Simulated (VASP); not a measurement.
# Si (I4/mmm) in VASP: a series of runs

Runs on Si. Level: PBE+D3(BJ). Tasks: single point.

Everything below comes from runs of VASP 6.6.1. Logs are shortened: lines on timing, memory, paths and dates and some standing lists are left out, and cuts for length are marked.

### Step 1. The crystal as given

The structure is tetragonal, space group I4/mmm (No. 139). Conventional cell: a = 3.254 Å, b = 3.254 Å, c = 2.641 Å, α = 90.00°, β = 90.00°, γ = 90.00°. Si (site symmetry 4/mmm) is surrounded by 10 Si at 2.64 to 2.65 Å.

This isn't the form of Si at room conditions, which is diamond.

### Step 2. Single point, PBE+D3(BJ)

INCAR reads:

```
SYSTEM = Si
ALGO = Normal ; EDIFF = 1E-6
ENCUT = 520 ; GGA = PE
ISIF = 2 ; ISMEAR = 0
IVDW = 12 ; LASPH = .True.
LCHARG = .False. ; LREAL = .False.
LWAVE = .False. ; NBANDS = 8
NELM = 100 ; PREC = Accurate
SIGMA = 0.1
```

KPOINTS reads:

```
k-points
0
Gamma
  8 8 8
  0 0 0
```

POSCAR reads:

```
Si
1.0
   -1.6269149300      1.6269149300      1.3203298500
    1.6269149300     -1.6269149300      1.3203298500
    1.6269149300      1.6269149300     -1.3203298500
Si
1
Direct
    0.0000000000      0.0000000000      0.0000000000
```

Potentials or basis: VASP PAW PBE potentials, release 64 (Si).

On the command line:

```sh
$ cat potpaw_PBE.64/Si/POTCAR > POTCAR
$ mpirun -np 1 vasp_std > vasp.out
```

OUTCAR:

```text
SYSTEM = Si
   EDIFF = 1E-6
   ENCUT = 520
   GGA = PE
   ISIF = 2
   ISMEAR = 0
   IVDW = 12
   LASPH = .True.
   LREAL = .False.
   NELM = 100
   PREC = Accurate
 IVDW          = 12

 ion  position               nearest neighbor table
   1  0.000  0.000  0.000-

  LATTYP: Found a body centered tetragonal cell.
 ALAT       =     3.2538298600
 C/A-ratio  =     0.8115543263

  Lattice vectors:

 A1 = (  -1.6269149300,   1.6269149300,   1.3203298500)
 A2 = (   1.6269149300,  -1.6269149300,   1.3203298500)
 A3 = (   1.6269149300,   1.6269149300,  -1.3203298500)

Analysis of symmetry for initial positions (statically):
=====================================================================
 Subroutine PRICEL returns:
 Original cell was already a primitive cell.

 Routine SETGRP: Setting up the symmetry group for a
 body centered tetragonal supercell.

 Subroutine GETGRP returns: Found 16 space group operations
 (whereof 16 operations were pure point group operations)
 out of a pool of 16 trial point group operations.

The static configuration has the point symmetry D_4h.

Analysis of symmetry for dynamics (positions and initial velocities):
=====================================================================
 Subroutine PRICEL returns:
 Original cell was already a primitive cell.

 Routine SETGRP: Setting up the symmetry group for a
 body centered tetragonal supercell.

 Subroutine GETGRP returns: Found 16 space group operations
 (whereof 16 operations were pure point group operations)
 out of a pool of 16 trial point group operations.

The dynamic configuration has the point symmetry D_4h.

 Subroutine INISYM returns: Found 16 space group operations
 (whereof 16 operations are pure point group operations),
 and found     1 'primitive' translations

----------------------------------------------------------------------------------------

                                     Primitive cell

  volume of cell :      13.9789

  direct lattice vectors                    reciprocal lattice vectors
    -1.626914930  1.626914930  1.320329850     0.000000000  0.307330144  0.378693249
     1.626914930 -1.626914930  1.320329850     0.307330144  0.000000000  0.378693249
     1.626914930  1.626914930 -1.320329850     0.307330144  0.307330144  0.000000000

  length of vectors
     2.652729781  2.652729781  2.652729781     0.487709334  0.487709334  0.434630458

  position of ions in fractional coordinates (direct lattice)
     0.000000000  0.000000000  0.000000000

  ion indices of the primitive-cell ions
   primitive index   ion index
                 1           1

[... 76 lines left out ...]
   NFREE  =      0    steps in history (QN), initial steepest desc. (CG)
   ISIF   =      2    stress and relaxation
   ISYM   =      2    0-nonsym 1-usesym 2-fastsym
   POTIM  = 0.5000    time-step for ionic-motion
   TEBEG  =    0.0;   TEEND  =   0.0 temperature during run
   PSTRESS=    0.0 pullay stress
   NELECT =       4.0000    total number of electrons
   NUPDOWN=      -1.0000    fix difference up-down
   EMIN   =  10.00;   EMAX   =-10.00  energy-range for DOS
   EFERMI =   0.00;   METHOD = LEGACY
   ISMEAR =     0;   SIGMA  =   0.10  broadening in eV -4-tet -1-fermi 0-gaus
   EFERMI_NEDOS =   21; number of points for ismear=-14 and -15
   IALGO  =     38    algorithm
   IMIX   =      4    mixing-type and parameters
     AMIX     =   0.40;   BMIX     =  1.00
     AMIX_MAG =   1.60;   BMIX_MAG =  1.00
  volume/ion in A,a.u.               =      13.98        94.33
  Fermi-wavevector in a.u.,A,eV,Ry     =   1.078791  2.038620 15.834335  1.163791
  Thomas-Fermi vector in A             =   2.214739
   LORBIT       =      0    0 simple, 1 ext, 2 COOP (PROOUT), +10 PAW based schemes
   GGA     = PE    functional components
   LHFCALC =     F    Hartree Fock is set to
   AEXX    =    0.0000 exact exchange contribution
   IVDW    =    12    specifies the selected vdW correction
   LEPSILON=     F    determine dielectric tensor
   LRPA    =     F    only Hartree local field effects (RPA)
 non-spin polarized calculation
 Gauss-broadening in eV      SIGMA  =   0.10
  energy-cutoff  :      520.00
  volume of cell :       13.98
 maximum number of plane-waves:       385
   NGX =  9   NGY =  9   NGZ =  9

 number of electron       3.9999999 magnetization

 Free energy of the ion-electron system (eV)
  ---------------------------------------------------
  ext. energy  EPLUGINS =         0.00000000
  ---------------------------------------------------
  free energy    TOTEN  =        -4.97321490 eV

  energy without entropy =       -4.97242496  energy(sigma->0) =       -4.97281993

 E-fermi :  10.7964     XC(G=0): -11.3225

 val. band max:       10.7101268907   @ k =  -0.2500   0.2500   0.0000
 cond. band min:      10.8883125485   @ k =   0.3750   0.3750  -0.0000
 fundamental gap:      0.1781856578
 Fermi energy:        10.7964212598

 k-point     1 :       0.0000    0.0000    0.0000
  band No.  band energies     occupation
      1      -4.1645      2.00000
      2      20.1556      0.00000
      3      20.7507      0.00000
      4      20.7507      0.00000
      5      23.6005      0.00000
      6      24.5334      0.00000
      7      25.8378      0.00000
      8      25.8378      0.00000
[... 243 lines left out ...]
 k-point    24 :       0.3750    0.1250    0.1250
  band No.  band energies     occupation
      1       4.9035      2.00000
      2       5.3338      2.00000
      3      11.5230      0.00000
      4      11.7421      0.00000
      5      23.7391      0.00000
      6      24.6484      0.00000
      7      29.9198      0.00000
      8      33.2380      0.00000

 [... further k-points ...]

------------------------ aborting loop because EDIFF is reached ----------------------------------------

 Edisp (eV)   -0.44436

 E8    (eV) :    -0.1817

  FORCE on cell =-STRESS in cart. coord.  units (eV):
  Direction    XX          YY          ZZ          XY          YZ          ZX
  --------------------------------------------------------------------------------------
  -------------------------------------------------------------------------------------
  Total       0.09996     0.09996    -0.59450     0.00000     0.00000     0.00000
  in kB      11.45727    11.45727   -68.13852     0.00000     0.00000     0.00000
  external pressure =      -15.07 kB  Pullay stress =        0.00 kB

 VOLUME and BASIS-vectors are now :
 -----------------------------------------------------------------------------
  energy-cutoff  :      520.00
  volume of cell :       13.98
      direct lattice vectors                 reciprocal lattice vectors
    -1.626914930  1.626914930  1.320329850     0.000000000  0.307330144  0.378693249
     1.626914930 -1.626914930  1.320329850     0.307330144  0.000000000  0.378693249
     1.626914930  1.626914930 -1.320329850     0.307330144  0.307330144  0.000000000

 POSITION                                       TOTAL-FORCE (eV/Angst)
 -----------------------------------------------------------------------------------
      0.00000      0.00000      0.00000         0.000000      0.000000     -0.000000
 -----------------------------------------------------------------------------------
    total drift:                                0.000000      0.000000      0.000000

  FREE ENERGIE OF THE ION-ELECTRON SYSTEM (eV)
  ---------------------------------------------------
  free  energy   TOTEN  =        -5.4175714887 eV

  energy  without entropy=       -5.4167815489  energy(sigma->0) =       -5.41717652
```

OSZICAR:

```text
N       E                     dE             d eps       ncg     rms          rms(c)
DAV:   1    -0.263594376133E+01   -0.26359E+01   -0.17185E+03  1040   0.375E+02
DAV:   2    -0.497864036167E+01   -0.23427E+01   -0.22430E+01  1416   0.303E+01
DAV:   3    -0.499169631614E+01   -0.13056E-01   -0.13055E-01  1024   0.229E+00
DAV:   4    -0.499170914420E+01   -0.12828E-04   -0.12828E-04  1568   0.807E-02
DAV:   5    -0.499170914461E+01   -0.41236E-09   -0.34688E-09  1080   0.388E-04    0.291E+00
DAV:   6    -0.498002107686E+01    0.11688E-01   -0.35389E-03  1072   0.264E-01    0.162E+00
DAV:   7    -0.497323341830E+01    0.67877E-02   -0.73685E-03  1096   0.380E-01    0.142E-01
DAV:   8    -0.497321451222E+01    0.18906E-04   -0.33291E-05  1424   0.451E-02    0.932E-03
DAV:   9    -0.497321489568E+01   -0.38346E-06   -0.47158E-07  1040   0.376E-03
   1 F= -.54175715E+01 E0= -.54171765E+01  d E =-.789940E-03
```

stdout:

```text
POSCAR found type information on POSCAR Si
 POSCAR found :  1 types and       1 ions
 scaLAPACK will be used
 LDA part: xc-table for (Slater+PW92), standard interpolation
 POSCAR, INCAR and KPOINTS ok, starting setup
 FFT: planning ... GRIDC
 FFT: planning ... GRID_SOFT
 FFT: planning ... GRID
 WAVECAR not read
 entering main loop
```

It took 8.6 s on 1 thread of AMD EPYC 7R43 (Zen 3), shared host; peak memory 0.09 GiB.

What came out:

```
Free energy                : -5.4176 eV
Pressure                   : -1.5 GPa
Band gap on the k mesh     : none (metal or under the smearing width)
Dispersion energy per atom : -0.444 eV
```

Stress tensor (GPa, compression positive):
```
 1.15  0.00  0.00
 0.00  1.15  0.00
 0.00  0.00 -6.81
```

Levels at points of the mesh, in eV from the Fermi level:
| k point | band 1 | band 2 | band 3 | band 4 | band 5 | band 6 |
| --- | --- | --- | --- | --- | --- | --- |
| (0.00, 0.00, 0.00) | -14.96 | 9.36 | 9.95 | 9.95 | 12.80 | 13.74 |
| (0.50, 0.00, 0.00) | -6.68 | -6.29 | 4.60 | 6.09 | 6.39 | 9.12 |
| (0.50, 0.50, 0.00) | -8.76 | -7.63 | 8.87 | 11.27 | 11.56 | 11.62 |
| (0.50, 0.50, 0.50) | -2.62 | -2.62 | -1.67 | 0.94 | 3.98 | 6.37 |

Caveat: the k mesh is coarse (spacing up to 0.38 Å⁻¹), so the values aren't converged; pairwise dispersion overbinds metals, which lowers pressure and volume.

### Step 3. Single point, PBE+D3(BJ)

This run uses another cell than the first one, of 13.74 Å³/atom, 0.983 times its volume.

INCAR reads:

```
SYSTEM = Si
  PREC = Accurate
  ENCUT = 520
  EDIFF = 1E-6
  ISMEAR = 0
  SIGMA = 0.15
  LREAL = .FALSE.
  LASPH = .TRUE.
  NELM = 60
  ALGO = Normal
  ISIF = 2
  LWAVE = .FALSE.
  LCHARG = .FALSE.
  GGA = PE
  IVDW = 12
  NBANDS = 8
```

KPOINTS reads:

```
regular mesh
0
G
  16 16 16
  0 0 0
```

POSCAR reads:

```
Si
1.0
   -1.6195617313      1.6195617313      1.3095711304
    1.6195617313     -1.6195617313      1.3095711304
    1.6195617313      1.6195617313     -1.3095711304
Si
1
Direct
    0.0000000000      0.0000000000      0.0000000000
```

Potentials or basis: VASP PAW PBE potentials, release 64 (Si).

On the command line:

```sh
$ cat potpaw_PBE.64/Si/POTCAR > POTCAR
$ mpirun -np 1 vasp_std > vasp.out
```

Run time: 19 s. Hardware: 1 thread of AMD EPYC 7R13 (Zen 3), shared host; peak memory 0.12 GiB.

Results (log left out):

```
Free energy                : -5.3887 eV
Pressure                   : -0.2 GPa
Band gap on the k mesh     : none (metal or under the smearing width)
Dispersion energy per atom : -0.452 eV
```

Stress tensor (GPa, compression positive):
```
-0.25  0.00  0.00
 0.00 -0.25  0.00
 0.00  0.00 -0.06
```

Levels at points of the mesh, in eV from the Fermi level:
| k point | band 1 | band 2 | band 3 | band 4 | band 5 |
| --- | --- | --- | --- | --- | --- |
| (0.00, 0.00, 0.00) | -14.87 | 9.60 | 10.34 | 10.34 | 13.07 |
| (0.50, 0.00, 0.00) | -6.52 | -6.05 | 4.94 | 6.32 | 6.71 |
| (0.50, 0.50, 0.00) | -8.60 | -7.50 | 9.36 | 11.67 | 11.98 |
| (0.50, 0.50, 0.50) | -2.43 | -2.43 | -1.42 | 1.11 | 4.40 |

Caveat: pairwise dispersion overbinds metals, which lowers pressure and volume.

### Step 4. Single point, PBE+D3(BJ)

This run uses another cell than the first one, of 13.74 Å³/atom, 0.983 times its volume.

INCAR reads:

```
SYSTEM = Si
PREC = Accurate
ENCUT = 520
EDIFF = 1E-6
ISMEAR = 0
SIGMA = 0.15
LREAL = .False.
LASPH = .True.
NELM = 80
ALGO = Normal
ISIF = 2
LWAVE = .False.
LCHARG = .True.
GGA = PE
IVDW = 12
LELF = .True.
LVHAR = .True.
NBANDS = 8
```

KPOINTS reads:

```
regular mesh
0
Gamma
  30 30 30
  0 0 0
```

POSCAR reads:

```
Si
1.0
   -1.6195617324      1.6195617324      1.3095711265
    1.6195617324     -1.6195617324      1.3095711265
    1.6195617324      1.6195617324     -1.3095711265
Si
1
Direct
    0.0000000000      0.0000000000      0.0000000000
```

Potentials or basis: VASP PAW PBE potentials, release 64 (Si).

On the command line:

```sh
$ cat potpaw_PBE.64/Si/POTCAR > POTCAR
$ mpirun -np 1 vasp_std > vasp.out
```

OUTCAR:

```text
SYSTEM = Si
   PREC = Accurate
   ENCUT = 520
   EDIFF = 1E-6
   ISMEAR = 0
   LREAL = .False.
   LASPH = .True.
   NELM = 80
   ISIF = 2
   GGA = PE
   IVDW = 12
 IVDW          = 12

 ion  position               nearest neighbor table
   1  0.000  0.000  0.000-

  LATTYP: Found a body centered tetragonal cell.
 ALAT       =     3.2391234648
 C/A-ratio  =     0.8085959925

  Lattice vectors:

 A1 = (  -1.6195617324,   1.6195617324,   1.3095711265)
 A2 = (   1.6195617324,  -1.6195617324,   1.3095711265)
[... 447 lines left out ...]

------------------------ aborting loop because EDIFF is reached ----------------------------------------

 Edisp (eV)   -0.45238

 E8    (eV) :    -0.1851

  FORCE on cell =-STRESS in cart. coord.  units (eV):
  Direction    XX          YY          ZZ          XY          YZ          ZX
  --------------------------------------------------------------------------------------
  -------------------------------------------------------------------------------------
  Total      -0.00380    -0.00380    -0.01923     0.00000     0.00000     0.00000
  in kB      -0.44257    -0.44257    -2.24223     0.00000     0.00000     0.00000
  external pressure =       -1.04 kB  Pullay stress =        0.00 kB

 VOLUME and BASIS-vectors are now :
 -----------------------------------------------------------------------------
  energy-cutoff  :      520.00
  volume of cell :       13.74
      direct lattice vectors                 reciprocal lattice vectors
    -1.619561732  1.619561732  1.309571127     0.000000000  0.308725497  0.381804386
     1.619561732 -1.619561732  1.309571127     0.308725497  0.000000000  0.381804386
     1.619561732  1.619561732 -1.309571127     0.308725497  0.308725497  0.000000000

 POSITION                                       TOTAL-FORCE (eV/Angst)
 -----------------------------------------------------------------------------------
      0.00000      0.00000      0.00000         0.000000     -0.000000     -0.000000
 -----------------------------------------------------------------------------------
    total drift:                                0.000000      0.000000      0.000000

  FREE ENERGIE OF THE ION-ELECTRON SYSTEM (eV)
  ---------------------------------------------------
  free  energy   TOTEN  =        -5.3830840311 eV

  energy  without entropy=       -5.3786565680  energy(sigma->0) =       -5.38087030
```

stdout:

```text
POSCAR found type information on POSCAR Si
 POSCAR found :  1 types and       1 ions
 scaLAPACK will be used
 LDA part: xc-table for (Slater+PW92), standard interpolation
 POSCAR, INCAR and KPOINTS ok, starting setup
 FFT: planning ... GRIDC
 FFT: planning ... GRID_SOFT
 FFT: planning ... GRID
 WAVECAR not read
 entering main loop
```

Run time: 3 min. Hardware: 1 thread of AMD EPYC 7R13 (Zen 3), shared host; peak memory 0.25 GiB.

What came out:

* Free energy: -5.3831 eV
* Pressure: -0.1 GPa
* Band gap on the k mesh: none (metal or under the smearing width)
* Dispersion energy per atom: -0.452 eV

Stress tensor (GPa, compression positive):
```
-0.04  0.00  0.00
 0.00 -0.04  0.00
 0.00  0.00 -0.22
```

Caveat: pairwise dispersion overbinds metals, which lowers pressure and volume.

### Step 5. Summary

| cell | k mesh | smearing | mesh quality | gap on the mesh (eV) | pressure (GPa) |
| --- | --- | --- | --- | --- | --- |
| I4/mmm, 13.98 Å³/atom | 8 × 8 × 8 | gaussian 0.1 eV | coarse | none | -1.5 |
| I4/mmm, 13.74 Å³/atom | 16 × 16 × 16 | gaussian 0.15 eV | not flagged | none | -0.2 |
| I4/mmm, 13.74 Å³/atom | 30 × 30 × 30 | gaussian 0.15 eV | not flagged | none | -0.1 |

Alike in all rows: task single point; level PBE+D3(BJ); potentials or basis VASP PAW PBE potentials, release 64 (Si); no spin polarisation; cutoff (eV) 520.

Caveats: some runs use coarse meshes; pairwise dispersion overbinds metals, which lowers pressure and volume.

Total energies depend on the potentials used, so only differences within one code and one set of settings carry meaning.
